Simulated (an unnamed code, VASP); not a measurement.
# Cross-check of CO2 between VASP and the unnamed code

Aim: how closely do two programs agree when they are given the same cell, functional and k mesh? The cell is taken from a series of runs on this material, whose earlier steps may have relaxed, scaled, displaced or heated it; both programs get it as it stands.

Method: plane waves, with VASP 6.6.1 beside it; HSE06, in the unnamed code.

## (1) The starting structure

The structure is orthorhombic, space group Pbca (No. 61). The conventional cell has a = 5.470 Å, b = 5.497 Å, c = 5.497 Å, α = 90.00°, β = 90.00°, γ = 90.00°. C has 2 O at 1.17 Å nearest. Nearest to O lie 1 C at 1.17 Å. Farther neighbours and most contacts between anions are not listed.

As a file:

```cif
data_structure
_symmetry_space_group_name_H-M 'Pbca'
_symmetry_Int_Tables_number 61
_cell_length_a 5.4696
_cell_length_b 5.4971
_cell_length_c 5.4971
_cell_angle_alpha 90.000
_cell_angle_beta 90.000
_cell_angle_gamma 90.000
_cell_volume 165.28
loop_
_atom_site_label
_atom_site_type_symbol
_atom_site_symmetry_multiplicity
_atom_site_Wyckoff_symbol
_atom_site_fract_x
_atom_site_fract_y
_atom_site_fract_z
_atom_site_occupancy
C1 C 4 a 0.00000 0.00000 0.00000 1
O1 O 8 c 0.12332 0.12312 0.12210 1
```

## (2) VASP: single point, HSE06

With cell and atoms fixed, the geometry can't cause a difference; cores, projectors, grids and the points listed under the comparison can.

Lines of VASP's logs that name or quote its potential files are left out.

The run reads the wave functions of an earlier VASP run, which isn't shown here.

File INCAR:

```
SYSTEM = CO2
PREC = Accurate
ENCUT = 520
EDIFF = 1E-06
NELM = 100
ISMEAR = 0
SIGMA = 0.01
LREAL = .FALSE.
ALGO = Normal
LHFCALC = .TRUE.
AEXX = 0.25
GGA = PE
HFSCREEN = 0.208
LASPH = .TRUE.
NBANDS = 44
PRECFOCK = Fast
LORBIT = 11
LWAVE = .FALSE.
LCHARG = .FALSE.
NCORE = 8
ISIF = 2
```

File POSCAR:

```
CO2
1.0
    5.4695879136      0.0000000000      0.0000000000
    0.0000000000      5.4970732800      0.0000000000
    0.0000000000      0.0000000000      5.4970732800
C O
4 8
Direct
    0.0000000000      0.0000000000      0.0000000000
    0.5000000000      0.0000000000      0.5000000000
    0.5000000000      0.5000000000      0.0000000000
    0.0000000000      0.5000000000      0.5000000000
    0.1233203500      0.1231213537      0.1220969537
    0.3766796500      0.8768786463      0.6220969537
    0.6233203500      0.3768786463      0.8779030463
    0.8766796500      0.6231213537      0.3779030463
    0.8766796500      0.8768786463      0.8779030463
    0.6233203500      0.1231213537      0.3779030463
    0.3766796500      0.6231213537      0.1220969537
    0.1233203500      0.3768786463      0.6220969537
```

File KPOINTS:

```
Automatic mesh
0
Gamma
2 2 2
0 0 0
```

Potentials, in the order of the species: C and O (PBE family, release 64).

Run with:

```console
mpirun -np 8 vasp_std
```

Numbers of over 12 decimals in the logs are rounded to 6 here.

Log:

```text
[banner, memory and clock lines left out]
running    8 mpi-ranks, on    1 nodes
 distrk:  each k-point on    8 cores,    1 groups
 distr:  one band on    8 cores,    1 groups

 POSCAR found type information on POSCAR C O
 POSCAR found :  2 types and      12 ions
|                                                                             |
|           W    W    AA    RRRRR   N    N  II  N    N   GGGG   !!!           |
|           W    W   A  A   R    R  NN   N  II  NN   N  G    G  !!!           |
|           W    W  A    A  R    R  N N  N  II  N N  N  G       !!!           |
|           W WW W  AAAAAA  RRRRR   N  N N  II  N  N N  G  GGG   !            |
|           WW  WW  A    A  R   R   N   NN  II  N   NN  G    G                |
|           W    W  A    A  R    R  N    N  II  N    N   GGGG   !!!           |
|                                                                             |
|     For optimal performance we recommend to set                             |
|       NCORE = 2 up to number-of-cores-per-socket                            |
|     NCORE specifies how many cores store one orbital (NPAR=cpu/NCORE).      |
|     This setting can greatly improve the performance of VASP for DFT.       |
|     The default, NCORE=1 might be grossly inefficient on modern             |
|     multi-core architectures or massively parallel machines. Do your        |
|     Unfortunately you need to use the default for GW and RPA                |
|     calculations (for HF NCORE is supported but not extensively tested      |
|     yet).                                                                   |
|                                                                             |

 LDA part: xc-table for (Slater+PW92), standard interpolation
 found WAVECAR, reading the header
 POSCAR, INCAR and KPOINTS ok, starting setup
 FFT: planning ... GRIDC
 FFT: planning ... GRID_SOFT
 FFT: planning ... GRID
 reading WAVECAR
 the WAVECAR file was read successfully
 initial charge from wavefunction
 entering main loop
       N       E                     dE             d eps       ncg     rms          rms(c)
DAV:   1    -0.113649188169E+03   -0.11365E+03   -0.14197E+00   772   0.953E+00    0.154E+00
DAV:   2    -0.113636537283E+03    0.12651E-01   -0.20551E-01   808   0.247E+00    0.992E-01
DAV:   3    -0.113626401171E+03    0.10136E-01   -0.36795E-02   796   0.106E+00    0.534E-01
DAV:   4    -0.113626885805E+03   -0.48463E-03   -0.62788E-03   816   0.412E-01    0.306E-01
DAV:   5    -0.113626131178E+03    0.75463E-03   -0.12023E-03   736   0.208E-01    0.148E-01
DAV:   6    -0.113626076434E+03    0.54744E-04   -0.29768E-04   820   0.103E-01    0.835E-02
DAV:   7    -0.113626031054E+03    0.45380E-04   -0.12364E-05   824   0.226E-02    0.495E-02
DAV:   8    -0.113626019739E+03    0.11315E-04   -0.11946E-05   804   0.191E-02    0.293E-02
DAV:   9    -0.113626017313E+03    0.24257E-05   -0.18373E-06   388   0.912E-03    0.171E-02
DAV:  10    -0.113626016753E+03    0.55981E-06   -0.12198E-06   388   0.773E-03
   1 F= -.11362602E+03 E0= -.11362602E+03  d E =-.135872E-13
```

OUTCAR, selected parts (step 2):

```text
ion  position               nearest neighbor table
   1  0.000  0.000  0.000-   5 1.17   9 1.17
   2  0.500  0.000  0.500-   6 1.17  10 1.17
   3  0.500  0.500  0.000-   7 1.17  11 1.17
   4  0.000  0.500  0.500-   8 1.17  12 1.17
   5  0.123  0.123  0.122-   1 1.17
   6  0.377  0.877  0.622-   2 1.17
   7  0.623  0.377  0.878-   3 1.17
   8  0.877  0.623  0.378-   4 1.17
   9  0.877  0.877  0.878-   1 1.17
  10  0.623  0.123  0.378-   2 1.17
  11  0.377  0.623  0.122-   3 1.17
  12  0.123  0.377  0.622-   4 1.17

  LATTYP: Found a simple tetragonal cell.
 ALAT       =     5.4970732800
 C/A-ratio  =     0.9950000000

 Subroutine GETGRP returns: Found  8 space group operations
 (whereof  2 operations were pure point group operations)

The static configuration has the point symmetry S_2 .
 The point group associated with its full space group is D_2h.

 Found      8 irreducible k-points:

   k-points           NKPTS =      8   k-points in BZ     NKDIM =      8   number of bands    NBANDS=     44

   dimension x,y,z NGX =    42 NGY =   42 NGZ =   42
   dimension x,y,z NGXF=    84 NGYF=   84 NGZF=   84

   ENCUT  =  520.0 eV  38.22 Ry    6.18 a.u.  10.17 10.22 10.22*2*pi/ulx,y,z

   NELECT =      64.0000    total number of electrons

 k-points in reciprocal lattice and weights: Automatic mesh
   0.00000000  0.00000000  0.00000000       0.125
   0.50000000  0.00000000  0.00000000       0.125
   0.00000000  0.50000000  0.00000000       0.125
   0.00000000  0.00000000  0.50000000       0.125
   0.50000000  0.50000000  0.00000000       0.125
   0.50000000  0.00000000  0.50000000       0.125
   0.00000000  0.50000000  0.50000000       0.125
   0.50000000  0.50000000  0.50000000       0.125

  exchange ACFDT corr.  =         0.00000000  see jH, gK, PRB 81, 115126

 average (electrostatic) potential at core
       1 -54.8017       2 -54.8017       3 -54.8017       4 -54.8017       5 -71.0754
       6 -71.0754       7 -71.0754       8 -71.0754       9 -71.0754      10 -71.0754
      11 -71.0754      12 -71.0754

 E-fermi :  -4.4149

 k-point     1 :       0.0000    0.0000    0.0000
  band No.  band energies     occupation
    ...
     28      -4.7203      2.00000
     29      -4.7128      2.00000
     30      -4.7108      2.00000
     31      -4.4769      2.00000
     32      -4.4646      2.00000
     33       4.1306      0.00000
     34       5.4630      0.00000
     35       5.4705      0.00000
     36       5.4754      0.00000
     37       5.8078      0.00000
    ...

 k-point     2 :       0.5000    0.0000    0.0000
  band No.  band energies     occupation
    ...
     28      -4.9167      2.00000
     29      -4.8393      2.00000
     30      -4.8393      2.00000
     31      -4.5621      2.00000
     32      -4.5621      2.00000
     33       5.3870      0.00000
     34       5.3870      0.00000
     35       5.6504      0.00000
     36       5.6504      0.00000
     37       5.9561      0.00000
    ...

 k-point     3 :       0.0000    0.5000    0.0000
  band No.  band energies     occupation
    ...
     28      -4.9188      2.00000
     29      -4.8416      2.00000
     30      -4.8416      2.00000
     31      -4.5610      2.00000
     32      -4.5610      2.00000
     33       5.3800      0.00000
     34       5.3800      0.00000
     35       5.6443      0.00000
     36       5.6443      0.00000
     37       5.9502      0.00000
    ...

  Total       -0.7351341     -0.7916959     -0.7533682      0.0000000     -0.0000000      0.0000000
  in kB       -7.1262241     -7.6745220     -7.3029821      0.0000000     -0.0000000      0.0000000
  external PRESSURE =      -7.3679094 kB  Pullay stress =       0.0000000 kB

  energy-cutoff  :      520.00
  volume of cell :      165.28
      direct lattice vectors                 reciprocal lattice vectors
     5.469587914  0.000000000  0.000000000     0.182829130  0.000000000  0.000000000
     0.000000000  5.497073280  0.000000000     0.000000000  0.181914984  0.000000000
     0.000000000  0.000000000  5.497073280     0.000000000  0.000000000  0.181914984

 POSITION                                       TOTAL-FORCE (eV/Angst)
 -----------------------------------------------------------------------------------
      0.00000      0.00000      0.00000        -0.000000      0.000000      0.000000
      2.73479      0.00000      2.74854        -0.000000      0.000000      0.000000
      2.73479      2.74854      0.00000        -0.000000      0.000000      0.000000
      0.00000      2.74854      2.74854        -0.000000      0.000000      0.000000
      0.67451      0.67681      0.67118        -0.421715     -0.423303     -0.419905
      2.06028      4.82027      3.41971         0.421715      0.423303     -0.419905
      3.40931      2.07173      4.82590        -0.421715      0.423303      0.419905
      4.79508      3.42534      2.07736         0.421715     -0.423303      0.419905
      4.79508      4.82027      4.82590         0.421715      0.423303      0.419905
      3.40931      0.67681      2.07736        -0.421715     -0.423303      0.419905
      2.06028      3.42534      0.67118         0.421715     -0.423303     -0.419905
      0.67451      2.07173      3.41971        -0.421715      0.423303     -0.419905
 -----------------------------------------------------------------------------------
    total drift:                               -0.000000     -0.000000     -0.000000

  FREE ENERGIE OF THE ION-ELECTRON SYSTEM (eV)
  ---------------------------------------------------
  free  energy   TOTEN  =      -113.6260167534 eV

  energy  without entropy=     -113.6260167534  energy(sigma->0) =     -113.62601675

 total charge
# of ion       s       p       d       tot
------------------------------------------
    1        0.947   1.781   0.000   2.728
    2        0.947   1.781   0.000   2.728
    3        0.947   1.781   0.000   2.728
    4        0.947   1.781   0.000   2.728
    5        1.609   3.587   0.000   5.196
    6        1.609   3.587   0.000   5.196
    7        1.609   3.587   0.000   5.196
    8        1.609   3.587   0.000   5.196
    9        1.609   3.587   0.000   5.196
   10        1.609   3.587   0.000   5.196
   11        1.609   3.587   0.000   5.196
   12        1.609   3.587   0.000   5.196
--------------------------------------------------
tot         16.661  35.818   0.000  52.479

[... 3 further parts left out ...]
```

The run ends at a pressure of -0.74 GPa, with forces up to 0.73 eV/Å.

(Continued in part 2 of 2.)

[Lines on the potential files, build, host, timing and source positions are cut from VASP's logs without a mark.]

[Logs are printed without paths, hosts, clocks, repeated set-up lines and the standing remarks that a program may print on its own settings, such as how far it seeks lower states.]

[Hosts, paths, dates, database ids (printed as entryN), source tags and the programs' standing remarks are cut or masked in the printed files.]

[VASP runs that did not converge can be left out without a line of their own.]
